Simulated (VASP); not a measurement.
# TiPd (P4/mmm) in VASP: a series of runs, part 2 of 2

VASP 6.6.1. The steps go on from the part before.

## (3) Single point, PBEsol

INCAR

```
  PREC = Accurate
  ENCUT = 520
  EDIFF = 1E-6
  ISMEAR = 0
  SIGMA = 0.15
  LREAL = F
  LASPH = T
  NELM = 60
  ALGO = Fast
  ISIF = 2
  LWAVE = F
  LCHARG = T
  GGA = PS
  LELF = T
  LVHAR = T
  NBANDS = 18
```

KPOINTS

```
regular mesh
0
Gamma
  16 16 16
```

POSCAR

```
TiPd
1.0
    3.1287007068      0.0000000000      0.0000000000
    0.0000000000      3.1287007068      0.0000000000
    0.0000000000      0.0000000000      3.2851357422
Ti Pd
1 1
Direct
    0.5000000000      0.5000000000      0.5000000000
    0.0000000000      0.0000000000      0.0000000000
```

Potentials or basis: VASP PAW PBE potentials, release 64 (Ti_sv, Pd).

Started as:

```bash
> cat potpaw_PBE.64/Ti_sv/POTCAR potpaw_PBE.64/Pd/POTCAR > POTCAR
> mpirun -np 1 vasp_std > vasp.out
```

OUTCAR:

```text
PREC = Accurate
   ENCUT = 520
   EDIFF = 1E-6
   ISMEAR = 0
   LREAL = F
   LASPH = T
   NELM = 60
   ISIF = 2
   GGA = PS

 ion  position               nearest neighbor table
   1  0.500  0.500  0.500-   2 2.76   2 2.76   2 2.76   2 2.76   2 2.76   2 2.76   2 2.76   2 2.76

   2  0.000  0.000  0.000-   1 2.76   1 2.76   1 2.76   1 2.76   1 2.76   1 2.76   1 2.76   1 2.76

  LATTYP: Found a simple tetragonal cell.
 ALAT       =     3.1287007068
 C/A-ratio  =     1.0500000000

[... 694 lines left out ...]

------------------------ aborting loop because EDIFF is reached ----------------------------------------

  FORCE on cell =-STRESS in cart. coord.  units (eV):
  Direction    XX          YY          ZZ          XY          YZ          ZX
  --------------------------------------------------------------------------------------
  -------------------------------------------------------------------------------------
  Total       -1.5296399     -1.5296399     -1.2580552      0.0000000      0.0000000      0.0000000
  in kB      -76.2111339    -76.2111339    -62.6799908      0.0000000      0.0000000      0.0000000
  external PRESSURE =     -71.7007529 kB  Pullay stress =       0.0000000 kB

 VOLUME and BASIS-vectors are now :
 -----------------------------------------------------------------------------
  energy-cutoff  :      520.00
  volume of cell :       32.16
      direct lattice vectors                 reciprocal lattice vectors
     3.128700707  0.000000000  0.000000000     0.319621496  0.000000000  0.000000000
     0.000000000  3.128700707  0.000000000     0.000000000  0.319621496  0.000000000
     0.000000000  0.000000000  3.285135742     0.000000000  0.000000000  0.304401425

 POSITION                                       TOTAL-FORCE (eV/Angst)
 -----------------------------------------------------------------------------------
      1.56435      1.56435      1.64257         0.000000      0.000000      0.000000
      0.00000      0.00000      0.00000         0.000000      0.000000      0.000000
 -----------------------------------------------------------------------------------
    total drift:                                0.000000      0.000000     -0.000000

  FREE ENERGIE OF THE ION-ELECTRON SYSTEM (eV)
  ---------------------------------------------------
  free  energy   TOTEN  =       -15.2447496495 eV

  energy  without entropy=      -15.2078911474  energy(sigma->0) =      -15.22632040
```

OSZICAR:

```text
N       E                     dE             d eps       ncg     rms          rms(c)
DAV:   1     0.192553346058E+03    0.19255E+03   -0.11193E+04 14580   0.138E+03
DAV:   2    -0.334833079318E+01   -0.19590E+03   -0.19023E+03 15288   0.366E+02
DAV:   3    -0.169850065171E+02   -0.13637E+02   -0.13474E+02 22036   0.888E+01
[... 19 lines left out ...]
RMM:  23    -0.152447434348E+02   -0.30524E-05   -0.28860E-05 13044   0.138E-02    0.450E-04
RMM:  24    -0.152447460510E+02   -0.26162E-05   -0.26532E-05 10791   0.108E-02    0.405E-04
RMM:  25    -0.152447475425E+02   -0.14916E-05   -0.14658E-05 10170   0.928E-03    0.340E-04
RMM:  26    -0.152447488823E+02   -0.13398E-05   -0.13720E-05  9569   0.814E-03    0.400E-04
RMM:  27    -0.152447496495E+02   -0.76714E-06   -0.77536E-06  8879   0.728E-03
   1 F= -.15244750E+02 E0= -.15226320E+02  d E =-.368585E-01
```

stdout:

```text
POSCAR found type information on POSCAR TiPd
 POSCAR found :  2 types and       2 ions
 scaLAPACK will be used
 -----------------------------------------------------------------------------
|                                                                             |
|                                                                             |
[... 25 lines left out ...]
WARNING in EDDRMM: call to ZHEGV failed, returncode =   6  3     12
WARNING in EDDRMM: call to ZHEGV failed, returncode =   6  3     12
WARNING in EDDRMM: call to ZHEGV failed, returncode =   8  4     17
WARNING in EDDRMM: call to ZHEGV failed, returncode =   8  4      9
WARNING in EDDRMM: call to ZHEGV failed, returncode =   8  4     10
WARNING in EDDRMM: call to ZHEGV failed, returncode =   8  4     12
WARNING in EDDRMM: call to ZHEGV failed, returncode =   8  4     10
WARNING in EDDRMM: call to ZHEGV failed, returncode =   8  4     17
```

Wall time 3 min (1 thread of AMD EPYC 9R45 (Zen 5), shared host); peak memory 0.32 GiB.

Results:

| Quantity | Value |
| --- | --- |
| Free energy | -15.2447 eV |
| Pressure | -7.2 GPa |
| Band gap on the k mesh | zero (band 11 reaches 10.18 eV, above the bottom of band 12 at 7.87 eV) |

Levels at points of the mesh, in eV from the Fermi level:
```
           k point  band 8  band 9  band 10  band 11  band 12  band 13  band 14  band 15
(0.00, 0.00, 0.00)   -3.06   -3.06    -2.84     0.29     0.58     2.12     2.12     2.14
(0.50, 0.00, 0.00)   -3.41   -3.25    -2.64    -0.80    -0.36     0.13     0.47     1.49
(0.50, 0.50, 0.00)   -4.13   -1.80    -0.49     0.69     0.69     1.14     2.14     2.14
(0.00, 0.00, 0.50)   -3.20   -3.20    -2.53    -0.96    -0.92     0.52     0.52     1.64
(0.50, 0.00, 0.50)   -3.79   -2.02    -0.80     0.33     0.38     0.72     2.11     2.19
(0.50, 0.50, 0.50)   -1.97   -1.78    -1.77    -1.62    -1.62     2.20     2.44     6.74
```

Caveat: the PAW data sets were made with another functional, which shifts forces and pressure a little.
